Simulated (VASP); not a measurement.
# IrAu (R-3m) in VASP: single point with PBE

Aim: the single point of IrAu with PBE.

All numbers are computed with VASP 6.6.1; they aren't measurements. Logs are shortened: lines on timing, memory, paths and dates and some standing lists are left out, and cuts for length are marked.

## 1. The cell of the first run

Symmetry: R-3m, No. 166, trigonal system. The conventional cell has a = 2.835 Å, b = 2.835 Å, c = 13.539 Å, α = 90.00°, β = 90.00°, γ = 120.00°. Ir (site symmetry -3m) is surrounded by 6 Au at 2.79 Å and 6 Ir at 2.83 Å. Around Au (site symmetry -3m) lie 6 Ir at 2.79 Å and 6 Au at 2.83 Å.

The cell comes from a database or a generator and needn't be the stable form of this composition.

## 2. Single point, PBE (Pt replaced by Au, lengths x 1.000, strained and moved within the space group)

Input file INCAR:

```
SYSTEM = IrAu
PREC = Accurate
ENCUT = 520
EDIFF = 1E-6
ISMEAR = 0
SIGMA = 0.1
LREAL = .FALSE.
LASPH = .TRUE.
NELM = 100
ALGO = Normal
ISIF = 2
LWAVE = .FALSE.
LCHARG = .TRUE.
GGA = PE
LELF = .TRUE.
LVHAR = .TRUE.
NBANDS = 17
```

Input file KPOINTS:

```
regular mesh
0
G
  18 18 18
  0 0 0
```

Input file POSCAR:

```
IrAu
1.0
    1.4173910802      0.8183311217      4.5128810347
   -1.4173910802      0.8183311217      4.5128810347
    0.0000000000     -1.6366622434      4.5128810347
Ir Au
1 1
Direct
    0.0000000000      0.0000000000      0.0000000000
    0.5000000000      0.5000000000      0.5000000000
```

Potentials or basis: VASP PAW PBE potentials, release 64 (Ir, Au).

Launch:

```bash
$ cat potpaw_PBE.64/Ir/POTCAR potpaw_PBE.64/Au/POTCAR > POTCAR
$ mpirun -np 1 vasp_std > vasp.out
```

OUTCAR:

```text
SYSTEM = IrAu
   PREC = Accurate
   ENCUT = 520
   EDIFF = 1E-6
   ISMEAR = 0
   LREAL = .FALSE.
   LASPH = .TRUE.
   NELM = 100
   ISIF = 2
   GGA = PE

 ion  position               nearest neighbor table
   1  0.000  0.000  0.000-   2 2.79   2 2.79   2 2.79   2 2.79   2 2.79   2 2.79
   2  0.500  0.500  0.500-   1 2.79   1 2.79   1 2.79   1 2.79   1 2.79   1 2.79

  LATTYP: Found a trigonal (rhomboedric) cell.
 ALAT       =     4.8004956549
 COS(alpha) =     0.8256438685

  Lattice vectors:

 A1 = (   1.4173910802,   0.8183311217,   4.5128810347)
 A2 = (  -1.4173910802,   0.8183311217,   4.5128810347)
 A3 = (   0.0000000000,  -1.6366622434,   4.5128810347)

Analysis of symmetry for initial positions (statically):
=====================================================================
 Subroutine PRICEL returns:
 Original cell was already a primitive cell.

 Routine SETGRP: Setting up the symmetry group for a
 trigonal (rhombohedral) supercell.

 Subroutine GETGRP returns: Found 12 space group operations
 (whereof 12 operations were pure point group operations)
 out of a pool of 12 trial point group operations.

The static configuration has the point symmetry D_3d.

Analysis of symmetry for dynamics (positions and initial velocities):
=====================================================================
 Subroutine PRICEL returns:
 Original cell was already a primitive cell.

 Routine SETGRP: Setting up the symmetry group for a
 trigonal (rhombohedral) supercell.

 Subroutine GETGRP returns: Found 12 space group operations
 (whereof 12 operations were pure point group operations)
 out of a pool of 12 trial point group operations.

The dynamic configuration has the point symmetry D_3d.

 Subroutine INISYM returns: Found 12 space group operations
 (whereof 12 operations are pure point group operations),
 and found     1 'primitive' translations

----------------------------------------------------------------------------------------

                                     Primitive cell

  volume of cell :      31.4068

  direct lattice vectors                    reciprocal lattice vectors
     1.417391080  0.818331122  4.512881035     0.352760792  0.203666538  0.073862646
    -1.417391080  0.818331122  4.512881035    -0.352760792  0.203666538  0.073862646
     0.000000000 -1.636662243  4.512881035     0.000000000 -0.407333076  0.073862646

  length of vectors
     4.800495655  4.800495655  4.800495655     0.413975755  0.413975755  0.413975755

  position of ions in fractional coordinates (direct lattice)
     0.000000000  0.000000000  0.000000000
     0.500000000  0.500000000  0.500000000

  ion indices of the primitive-cell ions
   primitive index   ion index
                 1           1
                 2           2

----------------------------------------------------------------------------------------

 KPOINTS: regular mesh

Automatic generation of k-mesh.
 Grid dimensions read from file:
 generate k-points for:   18   18   18

 Generating k-lattice:

  Cartesian coordinates                     Fractional coordinates (reciprocal lattice)
     0.019597822  0.011314808  0.004103480     0.055555556  0.000000000 -0.000000000
    -0.019597822  0.011314808  0.004103480     0.000000000  0.055555556 -0.000000000
     0.000000000 -0.022629615  0.004103480    -0.000000000 -0.000000000  0.055555556

  Length of vectors
     0.022998653  0.022998653  0.022998653

  Shift w.r.t. Gamma in fractional coordinates (k-lattice)
     0.000000000  0.000000000  0.000000000

 Subroutine IBZKPT returns following result:
 ===========================================

 Found    580 irreducible k-points:

 Following reciprocal coordinates:
            Coordinates               Weight
  0.000000  0.000000  0.000000      1.000000
  0.055556 -0.000000  0.000000      6.000000
  0.111111 -0.000000  0.000000      6.000000
  0.166667  0.000000  0.000000      6.000000
  0.222222  0.000000  0.000000      6.000000
  0.277778  0.000000  0.000000      6.000000
[... 16 lines left out ...]
 -0.277778  0.055556 -0.000000     12.000000
 -0.222222  0.055556  0.000000     12.000000
 [... further k-points ...]
   k-points           NKPTS =    580   k-points in BZ     NKDIM =    580   number of bands    NBANDS=     17
   number of dos      NEDOS =    301   number of ions     NIONS =      2
   total plane-waves  NPLWV =  46656
   dimension x,y,z NGX =    36 NGY =   36 NGZ =   36
   dimension x,y,z NGXF=    72 NGYF=   72 NGZF=   72
   ions per type =               1   1
   NGX,Y,Z   is equivalent  to a cutoff of  12.47, 12.47, 12.47 a.u.
   NGXF,Y,Z  is equivalent  to a cutoff of  24.93, 24.93, 24.93 a.u.
 SYSTEM =  IrAu
   PREC   = accura    normal or accurate (medium, high low for compatibility)
   ISTART =      0    job   : 0-new  1-cont  2-samecut
   ICHARG =      2    charge: 1-file 2-atom 10-const
   ISPIN  =      1    spin polarized calculation?
   LNONCOLLINEAR =      F non collinear calculations
   LSORBIT =      F    spin-orbit coupling
   LASPH  =      T    aspherical Exc in radial PAW
   ENCUT  =  520.0 eV  38.22 Ry    6.18 a.u.   8.93  8.93  8.93*2*pi/ulx,y,z
   NELM   =    100;   NELMIN=  2; NELMDL= -5     # of ELM steps
   EDIFF  = 0.1E-05   stopping-criterion for ELM
   LREAL  =      F    real-space projection
   EDIFFG = 0.1E-04   stopping-criterion for IOM
   NSW    =      0    number of steps for IOM
   IBRION =     -1    ionic relax: 0-MD 1-quasi-New 2-CG
   NFREE  =      0    steps in history (QN), initial steepest desc. (CG)
   ISIF   =      2    stress and relaxation
   ISYM   =      2    0-nonsym 1-usesym 2-fastsym
   POTIM  = 0.5000    time-step for ionic-motion
   TEBEG  =    0.0;   TEEND  =   0.0 temperature during run
   PSTRESS=    0.0 pullay stress
   NELECT =      20.0000    total number of electrons
   NUPDOWN=      -1.0000    fix difference up-down
   EMIN   =  10.00;   EMAX   =-10.00  energy-range for DOS
   EFERMI =   0.00;   METHOD = LEGACY
   ISMEAR =     0;   SIGMA  =   0.10  broadening in eV -4-tet -1-fermi 0-gaus
   EFERMI_NEDOS =   21; number of points for ismear=-14 and -15
   IALGO  =     38    algorithm
   IMIX   =      4    mixing-type and parameters
     AMIX     =   0.40;   BMIX     =  1.00
     AMIX_MAG =   1.60;   BMIX_MAG =  1.00
  volume/ion in A,a.u.               =      15.70       105.97
  Fermi-wavevector in a.u.,A,eV,Ry     =   1.408457  2.661597 26.990565  1.983751
  Thomas-Fermi vector in A             =   2.530613
   LORBIT       =      0    0 simple, 1 ext, 2 COOP (PROOUT), +10 PAW based schemes
   GGA     = PE    functional components
   LHFCALC =     F    Hartree Fock is set to
   AEXX    =    0.0000 exact exchange contribution
   IVDW    =     0    specifies the selected vdW correction
   LEPSILON=     F    determine dielectric tensor
   LRPA    =     F    only Hartree local field effects (RPA)
 non-spin polarized calculation
 Gauss-broadening in eV      SIGMA  =   0.10
  energy-cutoff  :      520.00
  volume of cell :       31.41
 maximum number of plane-waves:       862
   NGX = 17   NGY = 17   NGZ = 17

 number of electron      20.0000002 magnetization

 Free energy of the ion-electron system (eV)
  ---------------------------------------------------
  ext. energy  EPLUGINS =         0.00000000
  ---------------------------------------------------
  free energy    TOTEN  =       -11.31422111 eV

  energy without entropy =      -11.30184069  energy(sigma->0) =      -11.30803090

 E-fermi :   9.4841     XC(G=0): -13.2925

 val. band max:        9.4837447803   @ k =  -0.4444  -0.4444   0.3889
 cond. band min:       9.4843684267   @ k =  -0.3333  -0.3333   0.1111
 fundamental gap:      0.0006236465
 Fermi energy:         9.4840882692

 k-point     1 :       0.0000    0.0000    0.0000
  band No.  band energies     occupation
      1      -0.6316      2.00000
      2       2.1553      2.00000
      3       4.6507      2.00000
      4       4.6507      2.00000
      5       5.5013      2.00000
      6       5.5013      2.00000
[... 9 lines left out ...]
     16      27.5959      0.00000
     17      27.5959      0.00000

 k-point     2 :       0.0556   -0.0000    0.0000
  band No.  band energies     occupation
      1      -0.5239      2.00000
      2       2.2408      2.00000
      3       4.6047      2.00000
      4       4.7145      2.00000
      5       5.4188      2.00000
      6       5.5235      2.00000
[... 9 lines left out ...]
     16      27.1614      0.00000
     17      27.5479      0.00000

 k-point     3 :       0.1111   -0.0000    0.0000
  band No.  band energies     occupation
      1      -0.2072      2.00000
      2       2.4851      2.00000
      3       4.4809      2.00000
      4       4.9005      2.00000
      5       5.1914      2.00000
      6       5.5830      2.00000
[... 9 lines left out ...]
     16      26.1395      0.00000
     17      27.2450      0.00000

 k-point     4 :       0.1667    0.0000    0.0000
  band No.  band energies     occupation
      1       0.2977      2.00000
      2       2.8442      2.00000
      3       4.3269      2.00000
      4       4.8726      2.00000
      5       5.1869      2.00000
      6       5.6692      2.00000
[... 9 lines left out ...]
     16      25.6113      0.00000
     17      26.2230      0.00000

 k-point     5 :       0.2222    0.0000    0.0000
  band No.  band energies     occupation
      1       0.9484      2.00000
      2       3.2044      2.00000
      3       4.2556      2.00000
      4       4.5274      2.00000
      5       5.4945      2.00000
      6       5.8212      2.00000
[... 9 lines left out ...]
     16      26.0475      0.00000
     17      26.5629      0.00000

 k-point     6 :       0.2778    0.0000    0.0000
  band No.  band energies     occupation
      1       1.6652      2.00000
      2       3.3698      2.00000
      3       4.2018      2.00000
      4       4.4617      2.00000
      5       5.5731      2.00000
      6       5.6470      2.00000
[... 9 lines left out ...]
     16      25.9298      0.00000
     17      26.4150      0.00000

 k-point     7 :       0.3333    0.0000    0.0000
  band No.  band energies     occupation
      1       2.2909      2.00000
      2       3.4188      2.00000
      3       3.9432      2.00000
      4       4.8381      2.00000
      5       5.2493      2.00000
      6       5.7003      2.00000
[... 9 lines left out ...]
     16      25.2445      0.00000
     17      26.2793      0.00000

 k-point     8 :       0.3889    0.0000    0.0000
  band No.  band energies     occupation
      1       2.6012      2.00000
      2       3.6094      2.00000
      3       3.7650      2.00000
      4       4.9804      2.00000
      5       5.1217      2.00000
      6       5.7255      2.00000
[... 9 lines left out ...]
     16      24.6398      0.00000
     17      25.7064      0.00000
[... 203 lines left out ...]
      1       2.7379      2.00000
      2       3.5946      2.00000
      3       4.0490      2.00000
      4       4.7594      2.00000
      5       5.1123      2.00000
      6       5.5574      2.00000
[... 9 lines left out ...]
     16      23.4260      0.00000
     17      23.8051      0.00000

 k-point    20 :      -0.4444    0.0556    0.0000
  band No.  band energies     occupation
      1       2.7208      2.00000
      2       3.5970      2.00000
      3       3.9695      2.00000
      4       4.8914      2.00000
      5       5.0852      2.00000
      6       5.5425      2.00000
[... 9 lines left out ...]
     16      23.4312      0.00000
     17      24.1614      0.00000

 k-point    21 :      -0.3889    0.0556   -0.0000
  band No.  band energies     occupation
      1       2.6928      2.00000
      2       3.6437      2.00000
      3       3.7750      2.00000
      4       5.0318      2.00000
      5       5.0850      2.00000
      6       5.5018      2.00000
[... 9 lines left out ...]
     16      23.5864      0.00000
     17      24.8717      0.00000

 k-point    22 :      -0.3333    0.0556    0.0000
  band No.  band energies     occupation
      1       2.5208      2.00000
      2       3.4928      2.00000
      3       3.8177      2.00000
      4       4.9242      2.00000
      5       5.2481      2.00000
      6       5.4834      2.00000
[... 9 lines left out ...]
     16      23.9946      0.00000
     17      25.5080      0.00000

 k-point    23 :      -0.2778    0.0556   -0.0000
  band No.  band energies     occupation
      1       2.0210      2.00000
      2       3.4127      2.00000
      3       4.0288      2.00000
      4       4.5795      2.00000
      5       5.4706      2.00000
      6       5.5639      2.00000
[... 9 lines left out ...]
     16      24.5146      0.00000
     17      26.0055      0.00000

 k-point    24 :      -0.2222    0.0556    0.0000
  band No.  band energies     occupation
      1       1.3309      2.00000
      2       3.3554      2.00000
      3       4.2174      2.00000
      4       4.3625      2.00000
      5       5.4946      2.00000
      6       5.8780      2.00000
[... 9 lines left out ...]
     16      24.9718      0.00000
     17      26.1591      0.00000

 [... further k-points ...]
[... 5 lines left out ...]
  --------------------------------------------------------------------------------------
  -------------------------------------------------------------------------------------
  Total        0.6302436      0.6302436      1.5482989      0.0000000     -0.0000000      0.0000000
  in kB       32.1510483     32.1510483     78.9844308      0.0000000     -0.0000000      0.0000000
  external PRESSURE =      47.7621758 kB  Pullay stress =       0.0000000 kB

 VOLUME and BASIS-vectors are now :
 -----------------------------------------------------------------------------
  energy-cutoff  :      520.00
  volume of cell :       31.41
      direct lattice vectors                 reciprocal lattice vectors
     1.417391080  0.818331122  4.512881035     0.352760792  0.203666538  0.073862646
    -1.417391080  0.818331122  4.512881035    -0.352760792  0.203666538  0.073862646
     0.000000000 -1.636662243  4.512881035     0.000000000 -0.407333076  0.073862646

 POSITION                                       TOTAL-FORCE (eV/Angst)
 -----------------------------------------------------------------------------------
      0.00000      0.00000      0.00000         0.000000      0.000000     -0.000000
      0.00000      0.00000      6.76932        -0.000000      0.000000      0.000000
 -----------------------------------------------------------------------------------
    total drift:                                0.000000     -0.000000      0.000000

  FREE ENERGIE OF THE ION-ELECTRON SYSTEM (eV)
  ---------------------------------------------------
  free  energy   TOTEN  =       -11.3142211142 eV

  energy  without entropy=      -11.3018406930  energy(sigma->0) =      -11.30803090
```

Wall time 7.4 min (1 thread of Intel Xeon Platinum 8259CL at 2.50GHz (Skylake/Cascade Lake), shared host); peak memory 0.48 GiB.

What came out:

| Property | Result |
| --- | --- |
| Free energy | -11.3142 eV |
| Pressure | 4.8 GPa |
| Band gap on the k mesh | none (metal or under the smearing width) |

Levels at points of the mesh, in eV from the Fermi level:
```tsv
k point	band 7	band 8	band 9	band 10	band 11	band 12	band 13	band 14
(0.00, 0.00, 0.00)	-3.66	-1.77	-1.77	-0.39	0.31	0.31	5.66	14.03
(0.50, 0.00, 0.00)	-2.95	-1.85	-1.30	1.18	1.56	3.47	6.55	7.56
(0.50, 0.50, 0.00)	-0.84	-0.72	0.23	0.63	1.23	1.60	5.15	8.30
(0.50, 0.50, 0.50)	-3.19	-3.19	-2.50	-2.50	-0.48	-0.48	12.98	13.54
```
